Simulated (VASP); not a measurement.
# Native point defects of B2O, part 3 of 3

Aim: formation energies of the vacancies and antisites of B2O, in the two limits of its composition. The start is a cell from a database of measured crystal structures.

VASP 6.6.1, plane waves and PAW; the level of theory is named at each step.

So far, formation energy of the neutral defect (eV): step 10 (energies of this defect, 53 atoms, defect vacancy, element B) -17.0.

### Step 12. Going on with the relaxation, 54 atoms, defect O on the B site

Input file INCAR:

```
SYSTEM = B35O19
PREC = Normal
ENCUT = 400
EDIFF = 1E-05
NELM = 120
ISMEAR = 1
SIGMA = 0.2
LREAL = Auto
ALGO = Fast
GGA = PS
NBANDS = 152
LORBIT = 11
LWAVE = .FALSE.
LCHARG = .TRUE.
KPAR = 4
NCORE = 2
IBRION = 2
NSW = 50
ISIF = 2
EDIFFG = -0.03
POTIM = 0.25
MAXMIX = 40
ISYM = 2
```

Input file POSCAR:

```
B35O19
1.0
    7.6734071169      0.0000000000      0.0000000000
   -3.8367035583      6.6453654969      0.0000000000
    0.0000000000      0.0000000000      8.7004516307
O B
19 35
Direct
    0.1111111100      0.2222222200      0.6571934826
    0.1119102451      0.5542869027      0.6638636531
    0.1119102451      0.8909566825      0.6638636531
    0.4423766475      0.2214230849      0.6638636531
    0.4423766475      0.5542869027      0.6638636531
    0.4444444400      0.8888888900      0.6830481674
    0.7790464373      0.2214230849      0.6638636531
    0.7777777800      0.5555555600      0.6632105979
    0.7790464373      0.8909566825      0.6638636531
    0.2236959639      0.1096373661      0.3443284157
    0.2236959639      0.4473919278      0.3443284157
    0.2233077620      0.7783205510      0.3430408753
    0.5550127890      0.1100255680      0.3430408753
    0.5566079420      0.4449706310      0.3406916324
    0.5550127890      0.7783205510      0.3430408753
    0.8859414022      0.1096373661      0.3443284157
    0.8883626990      0.4449706310      0.3406916324
    0.8883626990      0.7767253980      0.3406916324
    0.1111111100      0.2222222200      0.1001047414
    0.1617043493      0.5684499666      0.0089053761
    0.1617043493      0.9265877227      0.0089053761
    0.4067456073      0.1716289807      0.0089053761
    0.4067456073      0.5684499666      0.0089053761
    0.4444444400      0.8888888900      0.8555078234
    0.7648833734      0.1716289807      0.0089053761
    0.7777777800      0.5555555600      0.9538693240
    0.7648833734      0.9265877227      0.0089053761
    0.1856249799      0.1477083501      0.9690391498
    0.1856249799      0.3712499598      0.9690391498
    0.2964452605      0.8148893003      0.0142372342
    0.5184440397      0.0368880695      0.0142372342
    0.5146486811      0.4239910005      0.9916323854
    0.5184440397      0.8148893003      0.0142372342
    0.9620833702      0.1477083501      0.9690391498
    0.9093423295      0.4239910005      0.9916323854
    0.9093423295      0.8186846589      0.9916323854
    0.9999980260      0.9999960519      0.6002249084
    0.9999980260      0.3333353040      0.6002249084
    0.9998582684      0.6665958042      0.6015323010
    0.3281541705      0.0051791595      0.6035550916
    0.3333372781      0.3333353040      0.6002249084
    0.3281541705      0.6563083509      0.6035550916
    0.6770249891      0.0051791595      0.6035550916
    0.6667375358      0.3334750616      0.6015323010
    0.6667375358      0.6665958042      0.6015323010
    0.9989668944      0.9979337889      0.4021339503
    0.9989668944      0.3343664356      0.4021339503
    0.9991829532      0.6662581466      0.4021090953
    0.3347382587      0.9985950713      0.4042921900
    0.3353995411      0.3343664356      0.4021339503
    0.3347382587      0.6694765274      0.4042921900
    0.6638568126      0.9985950713      0.4042921900
    0.6670751934      0.3341503768      0.4021090953
    0.6670751934      0.6662581466      0.4021090953
```

Input file KPOINTS:

```
Automatic mesh
0
Gamma
4 4 3
0 0 0
```

PAW data sets: O and B (PBE family, release 64).

Command:

```console
$ mpirun -np 8 vasp_std
```

It took 6.5 min on 8 MPI ranks of Intel Xeon 6975P-C (Granite Rapids), shared host; peak memory 2.6 GiB.

The steps of the relaxation (22 of 23):

| step | energy less that of the first step (eV) | largest force (eV/Å) |
| --- | --- | --- |
| 1 | 0.0000 | 0.1303 |
| 2 | -0.0020 | 0.0780 |
| 3 | -0.0026 | 0.1025 |
| 4 | -0.0040 | 0.0904 |
| 5 | -0.0060 | 0.1277 |
| 6 | -0.0077 | 0.0965 |
| 7 | -0.0103 | 0.1152 |
| 8 | -0.0118 | 0.0764 |
| 9 | -0.0145 | 0.1386 |
| 10 | -0.0122 | 0.3639 |
| 11 | -0.0149 | 0.2017 |
| 13 | -0.0177 | 0.0990 |
| 14 | -0.0189 | 0.0906 |
| 15 | -0.0193 | 0.0925 |
| 16 | -0.0194 | 0.0943 |
| 17 | -0.0195 | 0.0931 |
| 18 | -0.0200 | 0.0752 |
| 19 | -0.0201 | 0.0669 |
| 20 | -0.0205 | 0.0471 |
| 21 | -0.0206 | 0.0830 |
| 22 | -0.0210 | 0.0301 |
| 23 | -0.0209 | 0.0231 |

The atoms that moved most (Å):

| atom | dx | dy | dz | length |
| --- | --- | --- | --- | --- |
| B33 | -0.004 | 0.002 | -0.056 | 0.056 |
| B31 | 0.000 | -0.005 | -0.056 | 0.056 |
| B30 | 0.004 | 0.002 | -0.056 | 0.056 |
| B36 | 0.000 | -0.008 | 0.051 | 0.052 |
| B32 | 0.007 | 0.004 | 0.051 | 0.052 |
| B35 | -0.007 | 0.004 | 0.051 | 0.052 |
| B26 | 0.000 | 0.000 | 0.048 | 0.048 |
| B24 | 0.000 | 0.000 | -0.044 | 0.044 |

The run ended after 23 ionic steps, 0.021 eV below its first step, once the forces on the free atoms met EDIFFG = -0.03.

O left its start by 1.15 Å, and its nearest neighbours now lie at 1.51, 1.51 and 1.51 Å.

### Step 13. Energies of this defect, 54 atoms, defect substitution, element B

This step: point defect, PBEsol; plane waves and PAW (VASP 6.6.1).

No new run; the numbers come from the runs before.

This step gave:

- formation energy of the neutral defect: -18.44 eV

Formation energy:

| formation energy (eV) | largest move (Å) |
| --- | --- |
| -18.44 | 1.153 |

E_f is E(defect cell) less E(perfect cell), corrected for the atoms exchanged with their references.

References, in eV an atom: B -7.038 (crystal R-3m) and O -5.126 (O2 molecule). They were run at the supercell's cutoff and functional, without U, and count both elements from their own phases.

The formation energy is -18.440 eV, and the largest move of an atom 1.15 Å.

### Step 14. Relaxing the defect, 54 atoms, defect B on the O site

This step: PBEsol; plane waves and PAW (B, O) (VASP 6.6.1).

System of this step: B37O17. The cell holds 54 atoms: 37 B and 17 O. Its edges and angles: a = 7.673 Å, b = 7.673 Å, c = 8.700 Å, α = 90.0°, β = 90.0°, γ = 120.0°. It derives from B2O. Nearest the centre at fractional (0.111, 0.222, 0.662): B1 at 0.00 Å, B21 at 1.57 Å, B24 at 1.57 Å, B20 at 1.57 Å, O40 at 2.56 Å, O43 at 2.56 Å, O39 at 2.56 Å, O45 at 2.56 Å.

Edit INCAR of step 12 so:

```diff
@@ -1,2 +1,2 @@
-SYSTEM = B35O19
+SYSTEM = B37O17
 PREC = Normal
@@ -10,3 +10,3 @@
 GGA = PS
-NBANDS = 152
+NBANDS = 144
 LORBIT = 11
@@ -20,3 +20,3 @@
 EDIFFG = -0.03
-POTIM = 0.25
+POTIM = 0.4
 MAXMIX = 40
```

Input file POSCAR:

```
B37O17
1.0
    7.6734071169      0.0000000000      0.0000000000
   -3.8367035583      6.6453654969      0.0000000000
    0.0000000000      0.0000000000      8.7004516307
B O
37 17
Direct
    0.1111111100      0.2222222200      0.6617918100
    0.1111111100      0.2222222200      0.9703632100
    0.1111111100      0.5555555600      0.9703632100
    0.1111111100      0.8888888900      0.9703632100
    0.4444444400      0.2222222200      0.9703632100
    0.4444444400      0.5555555600      0.9703632100
    0.4444444400      0.8888888900      0.9703632100
    0.7777777800      0.2222222200      0.9703632100
    0.7777777800      0.5555555600      0.9703632100
    0.7777777800      0.8888888900      0.9703632100
    0.2222222200      0.1111111100      0.0296367900
    0.2222222200      0.4444444400      0.0296367900
    0.2222222200      0.7777777800      0.0296367900
    0.5555555600      0.1111111100      0.0296367900
    0.5555555600      0.4444444400      0.0296367900
    0.5555555600      0.7777777800      0.0296367900
    0.8888888900      0.1111111100      0.0296367900
    0.8888888900      0.4444444400      0.0296367900
    0.8888888900      0.7777777800      0.0296367900
    0.0000000000      0.0000000000      0.5997703100
    0.0000000000      0.3333333300      0.5997703100
    0.0000000000      0.6666666700      0.5997703100
    0.3333333300      0.0000000000      0.5997703100
    0.3333333300      0.3333333300      0.5997703100
    0.3333333300      0.6666666700      0.5997703100
    0.6666666700      0.0000000000      0.5997703100
    0.6666666700      0.3333333300      0.5997703100
    0.6666666700      0.6666666700      0.5997703100
    0.0000000000      0.0000000000      0.4002296900
    0.0000000000      0.3333333300      0.4002296900
    0.0000000000      0.6666666700      0.4002296900
    0.3333333300      0.0000000000      0.4002296900
    0.3333333300      0.3333333300      0.4002296900
    0.3333333300      0.6666666700      0.4002296900
    0.6666666700      0.0000000000      0.4002296900
    0.6666666700      0.3333333300      0.4002296900
    0.6666666700      0.6666666700      0.4002296900
    0.1111111100      0.5555555600      0.6617918100
    0.1111111100      0.8888888900      0.6617918100
    0.4444444400      0.2222222200      0.6617918100
    0.4444444400      0.5555555600      0.6617918100
    0.4444444400      0.8888888900      0.6617918100
    0.7777777800      0.2222222200      0.6617918100
    0.7777777800      0.5555555600      0.6617918100
    0.7777777800      0.8888888900      0.6617918100
    0.2222222200      0.1111111100      0.3382081900
    0.2222222200      0.4444444400      0.3382081900
    0.2222222200      0.7777777800      0.3382081900
    0.5555555600      0.1111111100      0.3382081900
    0.5555555600      0.4444444400      0.3382081900
    0.5555555600      0.7777777800      0.3382081900
    0.8888888900      0.1111111100      0.3382081900
    0.8888888900      0.4444444400      0.3382081900
    0.8888888900      0.7777777800      0.3382081900
```

KPOINTS is that of step 12.

PAW data sets: B and O (PBE family, release 64).

Command:

```console
$ mpirun -np 8 vasp_std
```

The job ended after 19 min (8 MPI ranks; peak memory 2.6 GiB).

Relaxation path (22 of 50):

| step | energy less that of the first step (eV) | largest force (eV/Å) |
| --- | --- | --- |
| 1 | 0.0000 | 1.9019 |
| 3 | -0.8297 | 1.1406 |
| 6 | -1.1857 | 1.0988 |
| 8 | -1.3130 | 1.2763 |
| 10 | -2.6204 | 2.6325 |
| 13 | -3.2779 | 3.7707 |
| 15 | -3.2978 | 3.6831 |
| 17 | -3.4035 | 3.7990 |
| 20 | -4.1383 | 3.6599 |
| 22 | -6.3014 | 2.8811 |
| 24 | -7.1814 | 3.4908 |
| 27 | -8.6074 | 6.7007 |
| 29 | -10.2700 | 4.2288 |
| 31 | -11.1976 | 2.4097 |
| 34 | -12.9220 | 1.1870 |
| 36 | -13.3129 | 1.1397 |
| 38 | -13.6989 | 1.6488 |
| 41 | -14.5664 | 2.1676 |
| 43 | -15.4094 | 2.2652 |
| 45 | -15.8082 | 2.1805 |
| 48 | -16.6608 | 1.2465 |
| 50 | -16.8048 | 0.9620 |

The atoms that moved most (Å):

| atom | dx | dy | dz | length |
| --- | --- | --- | --- | --- |
| B2 | 0.000 | 0.000 | -1.247 | 1.247 |
| B9 | 0.000 | 0.000 | -1.136 | 1.136 |
| B18 | -0.432 | 0.249 | -0.362 | 0.617 |
| B15 | 0.432 | 0.249 | -0.362 | 0.617 |
| B19 | 0.000 | -0.499 | -0.362 | 0.617 |
| B10 | 0.374 | 0.096 | 0.432 | 0.579 |
| B4 | -0.374 | 0.096 | 0.432 | 0.579 |
| B3 | -0.104 | -0.372 | 0.432 | 0.579 |

The run used up its steps with a largest force of 0.96 eV/Å at its last finished step, so it is continued.

### Step 15. Going on with the relaxation, 54 atoms, defect B on the O site

Edit INCAR of step 14 so:

```diff
@@ -20,3 +20,3 @@
 EDIFFG = -0.03
-POTIM = 0.4
+POTIM = 0.25
 MAXMIX = 40
```

Input file POSCAR:

```
B37O17
1.0
    7.6734071169      0.0000000000      0.0000000000
   -3.8367035583      6.6453654969      0.0000000000
    0.0000000000      0.0000000000      8.7004516307
B O
37 17
Direct
    0.1111111100      0.2222222200      0.6453710474
    0.1111111100      0.2222222200      0.8270236019
    0.0695715844      0.4996079176      0.0200217666
    0.0695715844      0.9032970068      0.0200217666
    0.4300363232      0.2637617456      0.0200217666
    0.4300363232      0.4996079176      0.0200217666
    0.4444444400      0.8888888900      0.9907474370
    0.8337254224      0.2637617456      0.0200217666
    0.7777777800      0.5555555600      0.8397763168
    0.8337254224      0.9032970068      0.0200217666
    0.1844273453      0.1489059847      0.9968219161
    0.1844273453      0.3688546906      0.9968219161
    0.1822211271      0.7577772335      0.0132385018
    0.5755561065      0.1511122029      0.0132385018
    0.6306349478      0.4819841339      0.9880026533
    0.5755561065      0.7577772335      0.0132385018
    0.9644786394      0.1489059847      0.9968219161
    0.8513491961      0.4819841339      0.9880026533
    0.8513491961      0.7026983922      0.9880026533
    0.9910992789      0.9821985577      0.6097422431
    0.9910992789      0.3422340511      0.6097422431
    0.0135493571      0.6734413486      0.6019788627
    0.3334284023      0.9999049277      0.6086582625
    0.3511347723      0.3422340511      0.6097422431
    0.3334284023      0.6668568145      0.6086582625
    0.6664765255      0.9999049277      0.6086582625
    0.6598919914      0.3197839729      0.6019788627
    0.6598919914      0.6734413486      0.6019788627
    0.9990804785      0.9981609571      0.4077754155
    0.9990804785      0.3342528515      0.4077754155
    0.9983492469      0.6658412935      0.4042037006
    0.3330714657      0.0002618643      0.4092883228
    0.3351723729      0.3342528515      0.4077754155
    0.3330714657      0.6661429414      0.4092883228
    0.6671903986      0.0002618643      0.4092883228
    0.6674920465      0.3349840831      0.4042037006
    0.6674920465      0.6658412935      0.4042037006
    0.1105898784      0.5656403595      0.6680701012
    0.1105898784      0.8782828589      0.6680701012
    0.4550504711      0.2227434516      0.6680701012
    0.4550504711      0.5656403595      0.6680701012
    0.4444444400      0.8888888900      0.6670688892
    0.7676929805      0.2227434516      0.6680701012
    0.7777777800      0.5555555600      0.6719959369
    0.7676929805      0.8782828589      0.6680701012
    0.2215689389      0.1117643911      0.3497716100
    0.2215689389      0.4431378778      0.3497716100
    0.2221712388      0.7777522894      0.3464478715
    0.5555810506      0.1111620912      0.3464478715
    0.5568238117      0.4450785659      0.3405591616
    0.5555810506      0.7777522894      0.3464478715
    0.8901954522      0.1117643911      0.3497716100
    0.8882547641      0.4450785659      0.3405591616
    0.8882547641      0.7765095283      0.3405591616
```

KPOINTS is that of step 14.

Command:

```console
$ mpirun -np 8 vasp_std
```

The job ended after 14 min (8 MPI ranks; peak memory 2.6 GiB).

Relaxation path (22 of 45):

| step | energy less that of the first step (eV) | largest force (eV/Å) |
| --- | --- | --- |
| 1 | 0.0000 | 0.9616 |
| 3 | -0.0627 | 0.8035 |
| 5 | -0.1215 | 0.3763 |
| 7 | -0.2169 | 0.7786 |
| 9 | -0.2926 | 0.7417 |
| 11 | -0.3736 | 0.4380 |
| 14 | -0.4323 | 0.2722 |
| 16 | -0.4630 | 0.2647 |
| 18 | -0.4882 | 0.1911 |
| 20 | -0.5169 | 0.1698 |
| 22 | -0.5417 | 0.2584 |
| 24 | -0.5558 | 0.2535 |
| 26 | -0.5668 | 0.1803 |
| 28 | -0.5719 | 0.1486 |
| 30 | -0.5783 | 0.1288 |
| 32 | -0.5867 | 0.1308 |
| 35 | -0.6029 | 0.2743 |
| 37 | -0.6091 | 0.1315 |
| 39 | -0.6126 | 0.0738 |
| 41 | -0.6159 | 0.0669 |
| 43 | -0.6172 | 0.0940 |
| 45 | -0.6177 | 0.0280 |

The atoms that moved most (Å):

| atom | dx | dy | dz | length |
| --- | --- | --- | --- | --- |
| B11 | 0.006 | -0.003 | 0.529 | 0.529 |
| B12 | 0.000 | 0.007 | 0.529 | 0.529 |
| B17 | -0.006 | -0.003 | 0.529 | 0.529 |
| B2 | 0.000 | 0.000 | 0.406 | 0.406 |
| B1 | 0.000 | 0.000 | 0.404 | 0.404 |
| B18 | 0.035 | -0.020 | -0.177 | 0.182 |
| B19 | 0.000 | 0.041 | -0.177 | 0.182 |
| B15 | -0.035 | -0.020 | -0.177 | 0.182 |

The run ended after 45 ionic steps, 0.618 eV below its first step, once the forces on the free atoms met EDIFFG = -0.03.

The 3 first neighbours (B) lie 1.57 Å from the site in the perfect crystal and 1.67 Å on average from the atom on it after the relaxation (+6.5 %).

### Step 16. Energies of this defect, 54 atoms, defect substitution, element O

This step: point defect, PBEsol; plane waves and PAW (VASP 6.6.1).

No new run; the numbers come from the runs before.

E_f is E(defect cell) less E(perfect cell), corrected for the atoms exchanged with their references.

References, in eV an atom: B -7.038 (crystal R-3m) and O -5.126 (O2 molecule). They were run at the supercell's cutoff and functional, without U, and count both elements from their own phases.

The formation energy is -10.966 eV, and the largest move of an atom 1.28 Å.

### Step 17. All defects in both limits

This step: native point defects, PBEsol; plane waves and PAW (VASP 6.6.1).

Derived from the runs above.

Neutral cells; the limits come from the host's formation enthalpy alone. Formation energies:

| defect | charge | formation energy, O-rich (eV) | formation energy, B-rich (eV) |
| --- | --- | --- | --- |
| B vacancy | 0 | -17.77 | -17.02 |
| O on the B site | 0 | -19.2 | -16.93 |
| B on the O site | 0 | -10.21 | -12.48 |

### Step 18. Outcome

| Property | Result |
| --- | --- |
| host formation enthalpy | -0.503 eV/atom |

In words: Among the defects with a result, in the O-rich limit the cheapest defect is the O on the B site, at -19.20 eV. A negative value means that the stoichiometric crystal is not stable at this limit, which then lies outside its range. Among the defects with a result, in the B-rich limit the cheapest defect is the B vacancy, at -17.02 eV, with the O on the B site only 0.09 eV above it. A negative value means that the stoichiometric crystal is not stable at this limit, which then lies outside its range. Since the cheapest defect costs less than nothing in every limit, and so at each composition between, this host cell isn't stable at this level, or its structure gives way in the defect's cell. Not obtained, since the runs crashed, ran out of time or did not converge: O vacancy, charge 0. They are missing from the ranking and may lie lower. The supercell of 54 atoms is small. Potential shifts are not applied, only the charges listed were run, and a negative energy means that the Fermi level can't reach that place or the limit lies outside the host's range, or that the host's structure gives way. Each defect was run on one site, no other kinds were tried, and all belong to one structure, the phase of space group P-3m1. Semilocal functionals overbind O2, which shifts every energy that exchanges oxygen. The limits are set by the pure elements; where other compounds of the two lie between, the true range is narrower and the order of defects can differ.

[Lines on the potential files, build, host, timing and source positions are cut from VASP's logs without a mark.]

[Logs are printed without paths, hosts, clocks, repeated set-up lines and the standing remarks that a program may print on its own settings, such as how far it seeks lower states.]

[Hosts, paths, dates, database ids (printed as entryN), source tags and the programs' standing remarks are cut or masked in the printed files.]

[In band tables of VASP the shares of atoms and orbitals are scaled to a sum of 1 inside the atoms' spheres.]

[Runs that stopped without an error message from VASP are left out.]
